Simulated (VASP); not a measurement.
# A VASP study of SiNi2 (r2SCAN + rVV10): structure first, properties next, part 7 of 7

Aim: relax SiNi2 with r2SCAN + rVV10, compute its properties on that cell and hold them against experiment. The start is a cell from a database of measured crystal structures.

VASP 6.6.1; r2SCAN with rVV10, spin-polarised from a ferromagnetic start; plane waves and PAW (Si, Ni).

So far. Step 5 (Band structure (r2SCAN + rVV10)): Of the bands kept, 4 cross the Fermi level on this path. Step 6 (Density of states (r2SCAN + rVV10)): The finer mesh and the other smearing move the Fermi level by +0.02 eV from the 6×7×4 run, a small shift, which tests the Fermi level alone. Of the states within 0.3 eV of the Fermi level, the largest shares in the PAW spheres are Ni d 73 %, Ni p 8 % and Si p 6 %. The relaxed cell has a, b, c = 4.912, 3.694, 6.990 Å (conventional setting).

### Step 7. Independent-particle dielectric function (r2SCAN + rVV10)

LOPTICS sums transitions from filled to empty bands. NBANDS is raised for it.

Contents of INCAR:

```
SYSTEM = SiNi2
PREC = Accurate
ENCUT = 400
EDIFF = 1E-06
NELM = 100
ISMEAR = 1
SIGMA = 0.2
LREAL = .FALSE.
ALGO = Normal
METAGGA = R2SCAN
LUSE_VDW = .TRUE.
IVDW_NL = 2
BPARAM = 11.95
CPARAM = 0.0093
LASPH = .TRUE.
NBANDS = 144
ISPIN = 2
MAGMOM = 0 0 0 0 1 1 1 1 1 1 1 1
LMAXMIX = 4
LORBIT = 11
LWAVE = .FALSE.
LCHARG = .FALSE.
KPAR = 8
LOPTICS = .TRUE.
NEDOS = 1500
CSHIFT = 0.1
```

Contents of POSCAR:

```
SiNi2
1.0
    4.9120834698      0.0000000000      0.0000000000
    0.0000000000      3.6939066691      0.0000000000
    0.0000000000      0.0000000000      6.9899679846
Si Ni
4 8
Direct
    0.2910503809      0.7500000000      0.6138758221
    0.7089496191      0.2500000000      0.3861241779
    0.2089496191      0.2500000000      0.1138758221
    0.7910503809      0.7500000000      0.8861241779
    0.9570285918      0.7500000000      0.2067874570
    0.0429714082      0.2500000000      0.7932125430
    0.5429714082      0.2500000000      0.7067874570
    0.4570285918      0.7500000000      0.2932125430
    0.8290966976      0.7500000000      0.5600669831
    0.1709033024      0.2500000000      0.4399330169
    0.6709033024      0.2500000000      0.0600669831
    0.3290966976      0.7500000000      0.9399330169
```

Contents of KPOINTS:

```
Automatic mesh
0
Gamma
8 11 6
0 0 0
```

The projector-augmented-wave data sets are Si and Ni (PBE family, release 64).

The run is started by

```console
> mpirun -np 8 vasp_std
```

Output:

```text
[... set-up lines as in an earlier step ...]
 entering main loop
       N       E                     dE             d eps       ncg     rms          rms(c)
Total rVV10 correction in eV:      2.1700482   111.2120476
Total rVV10 correction in eV:      2.1700482   111.2120476
Total rVV10 correction in eV:      2.1700482   111.2120476
Total rVV10 correction in eV:      2.1700482   111.2120476
Total rVV10 correction in eV:      2.1700482   111.2120476
Total rVV10 correction in eV:      2.1700482   111.2120476
Total rVV10 correction in eV:      2.1700482   111.2120476
Total rVV10 correction in eV:      2.1700482   111.2120476
DAV:   1     0.606376348324E+03    0.60638E+03   -0.23106E+04 69432   0.748E+02
DAV:   2    -0.477585968806E+02   -0.65413E+03   -0.56671E+03 69120   0.197E+02
DAV:   3    -0.151249853785E+03   -0.10349E+03   -0.90993E+02 75992   0.817E+01
DAV:   4    -0.155671381748E+03   -0.44215E+01   -0.43730E+01 78520   0.181E+01
DAV:   5    -0.155753415111E+03   -0.82033E-01   -0.81974E-01101624   0.195E+00    0.372E+01
Total rVV10 correction in eV:      1.9851733   111.2120335
Total rVV10 correction in eV:      1.9851733   111.2120335
Total rVV10 correction in eV:      1.9851733   111.2120335
Total rVV10 correction in eV:      1.9851733   111.2120335
Total rVV10 correction in eV:      1.9851733   111.2120335
Total rVV10 correction in eV:      1.9851733   111.2120335
Total rVV10 correction in eV:      1.9851733   111.2120335
Total rVV10 correction in eV:      1.9851733   111.2120335
DAV:   6    -0.148461320540E+03    0.72921E+01   -0.34650E+01 95184   0.620E+01    0.341E+01
Total rVV10 correction in eV:      2.0649721   111.2120303
Total rVV10 correction in eV:      2.0649721   111.2120303
Total rVV10 correction in eV:      2.0649721   111.2120303
Total rVV10 correction in eV:      2.0649721   111.2120303
Total rVV10 correction in eV:      2.0649721   111.2120303
Total rVV10 correction in eV:      2.0649721   111.2120303
Total rVV10 correction in eV:      2.0649721   111.2120303
Total rVV10 correction in eV:      2.0649721   111.2120303
DAV:   7    -0.134678117514E+03    0.13783E+02   -0.10997E+01 90736   0.348E+01    0.887E+00
Total rVV10 correction in eV:      2.0560224   111.2120319
Total rVV10 correction in eV:      2.0560224   111.2120319
Total rVV10 correction in eV:      2.0560224   111.2120319
Total rVV10 correction in eV:      2.0560224   111.2120319
Total rVV10 correction in eV:      2.0560224   111.2120319
Total rVV10 correction in eV:      2.0560224   111.2120319
Total rVV10 correction in eV:      2.0560224   111.2120319
Total rVV10 correction in eV:      2.0560224   111.2120319
DAV:   8    -0.136221740922E+03   -0.15436E+01   -0.17801E+00 95360   0.214E+01    0.128E+01
Total rVV10 correction in eV:      2.0511398   111.2120323
Total rVV10 correction in eV:      2.0511398   111.2120323
Total rVV10 correction in eV:      2.0511398   111.2120323
Total rVV10 correction in eV:      2.0511398   111.2120323
Total rVV10 correction in eV:      2.0511398   111.2120323
Total rVV10 correction in eV:      2.0511398   111.2120323
Total rVV10 correction in eV:      2.0511398   111.2120323
Total rVV10 correction in eV:      2.0511398   111.2120323
DAV:   9    -0.135077461156E+03    0.11443E+01   -0.71571E-01 89424   0.188E+01    0.367E+00
Total rVV10 correction in eV:      2.0402511   111.2120320
Total rVV10 correction in eV:      2.0402511   111.2120320
Total rVV10 correction in eV:      2.0402511   111.2120320
Total rVV10 correction in eV:      2.0402511   111.2120320
Total rVV10 correction in eV:      2.0402511   111.2120320
Total rVV10 correction in eV:      2.0402511   111.2120320
Total rVV10 correction in eV:      2.0402511   111.2120320
Total rVV10 correction in eV:      2.0402511   111.2120320
DAV:  10    -0.135027600090E+03    0.49861E-01   -0.18312E-01110048   0.332E+00    0.119E+00
Total rVV10 correction in eV:      2.0386540   111.2120320
Total rVV10 correction in eV:      2.0386540   111.2120320
Total rVV10 correction in eV:      2.0386540   111.2120320
Total rVV10 correction in eV:      2.0386540   111.2120320
Total rVV10 correction in eV:      2.0386540   111.2120320
Total rVV10 correction in eV:      2.0386540   111.2120320
Total rVV10 correction in eV:      2.0386540   111.2120320
Total rVV10 correction in eV:      2.0386540   111.2120320
DAV:  11    -0.135035506550E+03   -0.79065E-02   -0.63850E-02 82512   0.921E-01    0.441E-01
Total rVV10 correction in eV:      2.0385119   111.2120319
Total rVV10 correction in eV:      2.0385119   111.2120319
Total rVV10 correction in eV:      2.0385119   111.2120319
Total rVV10 correction in eV:      2.0385119   111.2120319
Total rVV10 correction in eV:      2.0385119   111.2120319
Total rVV10 correction in eV:      2.0385119   111.2120319
Total rVV10 correction in eV:      2.0385119   111.2120319
Total rVV10 correction in eV:      2.0385119   111.2120319
DAV:  12    -0.135037102467E+03   -0.15959E-02   -0.33768E-03 90264   0.250E-01    0.214E-01
Total rVV10 correction in eV:      2.0384514   111.2120319
Total rVV10 correction in eV:      2.0384514   111.2120319
Total rVV10 correction in eV:      2.0384514   111.2120319
Total rVV10 correction in eV:      2.0384514   111.2120319
Total rVV10 correction in eV:      2.0384514   111.2120319
Total rVV10 correction in eV:      2.0384514   111.2120319
Total rVV10 correction in eV:      2.0384514   111.2120319
Total rVV10 correction in eV:      2.0384514   111.2120319
DAV:  13    -0.135037590178E+03   -0.48771E-03   -0.95377E-04 84776   0.110E-01    0.102E-01
Total rVV10 correction in eV:      2.0384399   111.2120319
Total rVV10 correction in eV:      2.0384399   111.2120319
Total rVV10 correction in eV:      2.0384399   111.2120319
Total rVV10 correction in eV:      2.0384399   111.2120319
Total rVV10 correction in eV:      2.0384399   111.2120319
Total rVV10 correction in eV:      2.0384399   111.2120319
Total rVV10 correction in eV:      2.0384399   111.2120319
Total rVV10 correction in eV:      2.0384399   111.2120319
DAV:  14    -0.135037676513E+03   -0.86335E-04   -0.81050E-05 80296   0.377E-02    0.540E-02
Total rVV10 correction in eV:      2.0385551   111.2120319
Total rVV10 correction in eV:      2.0385551   111.2120319
Total rVV10 correction in eV:      2.0385551   111.2120319
Total rVV10 correction in eV:      2.0385551   111.2120319
Total rVV10 correction in eV:      2.0385551   111.2120319
Total rVV10 correction in eV:      2.0385551   111.2120319
Total rVV10 correction in eV:      2.0385551   111.2120319
Total rVV10 correction in eV:      2.0385551   111.2120319
DAV:  15    -0.135037679179E+03   -0.26657E-05   -0.11657E-05 89760   0.190E-02    0.237E-02
Total rVV10 correction in eV:      2.0385460   111.2120319
Total rVV10 correction in eV:      2.0385460   111.2120319
Total rVV10 correction in eV:      2.0385460   111.2120319
Total rVV10 correction in eV:      2.0385460   111.2120319
Total rVV10 correction in eV:      2.0385460   111.2120319
Total rVV10 correction in eV:      2.0385460   111.2120319
Total rVV10 correction in eV:      2.0385460   111.2120319
Total rVV10 correction in eV:      2.0385460   111.2120319
DAV:  16    -0.135037687866E+03   -0.86867E-05   -0.89637E-06 75896   0.148E-02    0.769E-03
Total rVV10 correction in eV:      2.0385419   111.2120319
Total rVV10 correction in eV:      2.0385419   111.2120319
Total rVV10 correction in eV:      2.0385419   111.2120319
Total rVV10 correction in eV:      2.0385419   111.2120319
Total rVV10 correction in eV:      2.0385419   111.2120319
Total rVV10 correction in eV:      2.0385419   111.2120319
Total rVV10 correction in eV:      2.0385419   111.2120319
Total rVV10 correction in eV:      2.0385419   111.2120319
DAV:  17    -0.135037689536E+03   -0.16697E-05   -0.75178E-07 59640   0.553E-03    0.275E-03
Total rVV10 correction in eV:      2.0385440   111.2120319
Total rVV10 correction in eV:      2.0385440   111.2120319
Total rVV10 correction in eV:      2.0385440   111.2120319
Total rVV10 correction in eV:      2.0385440   111.2120319
Total rVV10 correction in eV:      2.0385440   111.2120319
Total rVV10 correction in eV:      2.0385440   111.2120319
Total rVV10 correction in eV:      2.0385440   111.2120319
Total rVV10 correction in eV:      2.0385440   111.2120319
DAV:  18    -0.135037689891E+03   -0.35562E-06   -0.40178E-07 40592   0.188E-03
Total rVV10 correction in eV:      2.0385383   111.2120319
Total rVV10 correction in eV:      2.0385383   111.2120319
Total rVV10 correction in eV:      2.0385383   111.2120319
Total rVV10 correction in eV:      2.0385383   111.2120319
Total rVV10 correction in eV:      2.0385383   111.2120319
Total rVV10 correction in eV:      2.0385383   111.2120319
Total rVV10 correction in eV:      2.0385383   111.2120319
Total rVV10 correction in eV:      2.0385383   111.2120319
Total rVV10 correction in eV:      2.0385446   111.2120319
Total rVV10 correction in eV:      2.0385446   111.2120319
Total rVV10 correction in eV:      2.0385446   111.2120319
Total rVV10 correction in eV:      2.0385446   111.2120319
Total rVV10 correction in eV:      2.0385446   111.2120319
Total rVV10 correction in eV:      2.0385446   111.2120319
Total rVV10 correction in eV:      2.0385446   111.2120319
Total rVV10 correction in eV:      2.0385446   111.2120319
   1 F= -.13503769E+03 E0= -.13503571E+03  d E =-.595092E-02  mag=    -0.0002
 optical routines
 imaginary and real dielectric function
 direction            1
 direction            2
 direction            3
```

Run time: 19 min. Hardware: 8 MPI ranks of Intel Xeon Platinum 8488C (Sapphire Rapids), shared host; peak memory 29 GiB; 2.4 h of CPU time.

OUTCAR, selected parts (step 7):

```text
   k-points           NKPTS =    120   k-points in BZ     NKDIM =    120   number of bands    NBANDS=    144

   NELECT =      96.0000    total number of electrons

 E-fermi :  11.4830

 spin component 1
 k-point     1 :       0.0000    0.0000    0.0000
  band No.  band energies     occupation
    ...
     44      10.3189      1.00000
     45      10.4787      1.00000
     46      10.5082      1.00000
     47      10.8373      1.00002
     48      11.3116      1.00319
     49      12.3287     -0.00000
     50      12.4507     -0.00000
     51      13.4448     -0.00000
     52      13.9462     -0.00000
     53      14.0824     -0.00000
    ...

 k-point     2 :       0.1250    0.0000    0.0000
  band No.  band energies     occupation
    ...
     44      10.2613      1.00000
     45      10.5094      1.00000
     46      10.7428      1.00000
     47      10.7473      1.00000
     48      11.4758      0.53027
     49      12.6584     -0.00000
     50      12.8023     -0.00000
     51      13.5376     -0.00000
     52      13.9534     -0.00000
     53      14.1734     -0.00000
    ...

  Total        0.1202493     -0.1966144      0.0783936      0.0000000      0.0000000      0.0000000
  in kB        1.5190294     -2.4836998      0.9902939      0.0000000      0.0000000      0.0000000
  external PRESSURE =       0.0085412 kB  Pullay stress =       0.0000000 kB

 POSITION                                       TOTAL-FORCE (eV/Angst)
 -----------------------------------------------------------------------------------
      1.42966      2.77043      4.29097         0.001184      0.000000      0.005032
      3.48242      0.92348      2.69900        -0.001184      0.000000     -0.005032
      1.02638      0.92348      0.79599        -0.001184      0.000000      0.005032
      3.88571      2.77043      6.19398         0.001184     -0.000000     -0.005032
      4.70100      2.77043      1.44544         0.015817     -0.000000     -0.004576
      0.21108      0.92348      5.54453        -0.015817     -0.000000      0.004576
      2.66712      0.92348      4.94042        -0.015817      0.000000     -0.004576
      2.24496      2.77043      2.04955         0.015817      0.000000      0.004576
      4.07259      2.77043      3.91485        -0.005713      0.000000      0.004339
      0.83949      0.92348      3.07512         0.005713      0.000000     -0.004339
      3.29553      0.92348      0.41987         0.005713      0.000000      0.004339
      1.61655      2.77043      6.57010        -0.005713      0.000000     -0.004339
 -----------------------------------------------------------------------------------
    total drift:                                0.000000     -0.000000     -0.000000

  FREE ENERGIE OF THE ION-ELECTRON SYSTEM (eV)
  ---------------------------------------------------
  free  energy   TOTEN  =      -135.0376898912 eV

  energy  without entropy=     -135.0317389670  energy(sigma->0) =     -135.03570625

 plasma frequency squared (from intraband transitions) (eV^2)
  --------------------------------------------------------------------------------------
      14.995       0.000       0.000
      -0.000      17.661       0.000
       0.000       0.000      16.590

 magnetization (x)
# of ion       s       p       d       tot
------------------------------------------
    1        0.000  -0.000   0.000   0.000
    2        0.000  -0.000   0.000   0.000
    3        0.000  -0.000   0.000   0.000
    4        0.000  -0.000   0.000   0.000
    5       -0.000  -0.000  -0.000  -0.000
    6       -0.000  -0.000  -0.000  -0.000
    7       -0.000  -0.000  -0.000  -0.000
    8       -0.000  -0.000  -0.000  -0.000
    9        0.000   0.000  -0.000  -0.000
   10        0.000   0.000  -0.000  -0.000
   11        0.000   0.000  -0.000  -0.000
   12        0.000   0.000  -0.000  -0.000
--------------------------------------------------
tot          0.000  -0.000  -0.000  -0.000

[... 8 parts as in an earlier step ...]

[... 12 further parts left out ...]
```

These are independent-particle spectra without excitons or local fields, and fine structure depends on the mesh and on CSHIFT. The intraband (Drude) part is not in this spectrum.

This step gave:

| Property | Result |
| --- | --- |
| SCF cycles | 18 |
| bands | 144 |
| free energy (TOTEN) | -135.0377 eV |
| energy at zero smearing | -135.0357 eV |
| Fermi energy | 11.48 eV |
| pressure | 8.54e-4 GPa |

The imaginary dielectric function has structure finer than the step of the table below, so its rows give means over 1 eV, whole bins alone (the curve runs from 0 to 25.0 eV). Peaks (eV: height): xx 0.2: 39.8; yy 0.6: 45.6; zz 0.3: 29.7, 1.0: 48.4.

Imaginary dielectric function against photon energy; means over each step:

```
photon energy (eV)     xx     yy     zz
                 1   22.9   28.4   34.3
                 2   15.6   17.6   16.3
                 3   10.3   11.1   9.95
                 4   7.78   7.71   7.58
                 5   7.49   8.93   8.35
                 6   9.78   8.67   9.04
                 7   9.69   8.14   8.43
                 8   7.13   7.56   7.35
                 9   4.86   5.27   5.30
                10   4.11   4.30   4.04
                11   3.28   3.58   3.37
                12   2.80   2.93   2.74
                13   2.24   2.35   2.29
                14   1.87   1.90   2.00
                15   1.62   1.53   1.59
                16   1.28   1.25   1.33
                17   1.04   1.04   1.08
                18  0.895  0.881  0.922
                19  0.831  0.802  0.844
                20  0.799  0.769  0.820
                21  0.734  0.718  0.739
                22  0.635  0.632  0.631
                23  0.590  0.541  0.555
                24  0.526  0.502  0.509
```

The real dielectric function by photon energy:

```
photon energy (eV)       xx       yy       zz
                 0     86.5     70.3     76.8
                 1     14.4     8.79     23.5
                 2     6.07     7.00     1.28
                 3     3.33     1.68     1.77
                 4     3.41     3.00     3.71
                 5     5.15     4.58     4.76
                 6     3.51     1.53     2.22
                 7   -0.679     1.20    0.448
                 8    -2.26    -1.03    -1.50
                 9    -1.90    -1.98    -1.89
                10    -1.56    -1.44    -1.70
                11    -1.59    -1.71    -1.43
                12    -1.23    -1.45    -1.37
                13    -1.17    -1.39    -1.16
                14    -1.07    -1.19    -1.09
                15   -0.931    -1.09   -0.958
                16   -0.771   -0.814   -0.800
                17   -0.569   -0.581   -0.597
                18   -0.363   -0.464   -0.416
                19   -0.213   -0.225   -0.253
                20   -0.105   -0.167   -0.164
                21  -0.0672  -0.0754   -0.125
                22  -0.0137  -0.0329  -0.0714
                23   0.0610   0.0120   0.0277
                24    0.105   0.0717   0.0889
```

### Step 8. Results

```
relaxed volume                            : 10.57 Å³/atom
relaxed conventional cell a, b, c         : 4.912, 3.694, 6.990 Å
space group after relaxing, within 0.02 Å : Pnma (No. 62)
moment of the cell (8×11×6 mesh)          : 0 μB
band gap                                  : none, a metal
DOS at the Fermi level                    : 6.78 states/eV/cell
```

In words: With r2SCAN + rVV10, SiNi2 relaxes to 10.57 Å³/atom in space group Pnma, comes out as a metal and loses the moments it was started with. Against the listed cell the volume lies -2.8 % (a -1.6 %, b -0.7 %, c -0.6 %). Band structure (r2SCAN + rVV10): Of the bands kept, 4 cross the Fermi level on this path. Only the typed magnetic starts were tried, so the magnetic ground state may differ and with it the other results. No search among competing phases was made, and a listed structure need not be the one stable at ambient conditions. All values are for a static lattice at zero temperature.

Comparison with the measured values:

```
              quantity  measured  r2SCAN with rVV10
lattice constant a (Å)     4.992     4.912 (-1.6 %)
```

Measured values from arxiv:1602.05840 (2016).

How well it matches: The lattice constant a is off by -1.6 %. The magnetic state of these runs (no moments) need not be that of the sample, so the match is not graded. Zero-point motion and thermal expansion are not in the computed lattice constants.

[Lines on the potential files, build, host, timing and source positions are cut from VASP's logs without a mark.]

[Logs are printed without paths, hosts, clocks, repeated set-up lines and the standing remarks that a program may print on its own settings, such as how far it seeks lower states.]

[Hosts, paths, dates, database ids (printed as entryN), source tags and the programs' standing remarks are cut or masked in the printed files.]

[A measured line is paired with the nearest computed mode of its activity, which favours agreement.]

[In band tables of VASP the shares of atoms and orbitals are scaled to a sum of 1 inside the atoms' spheres.]
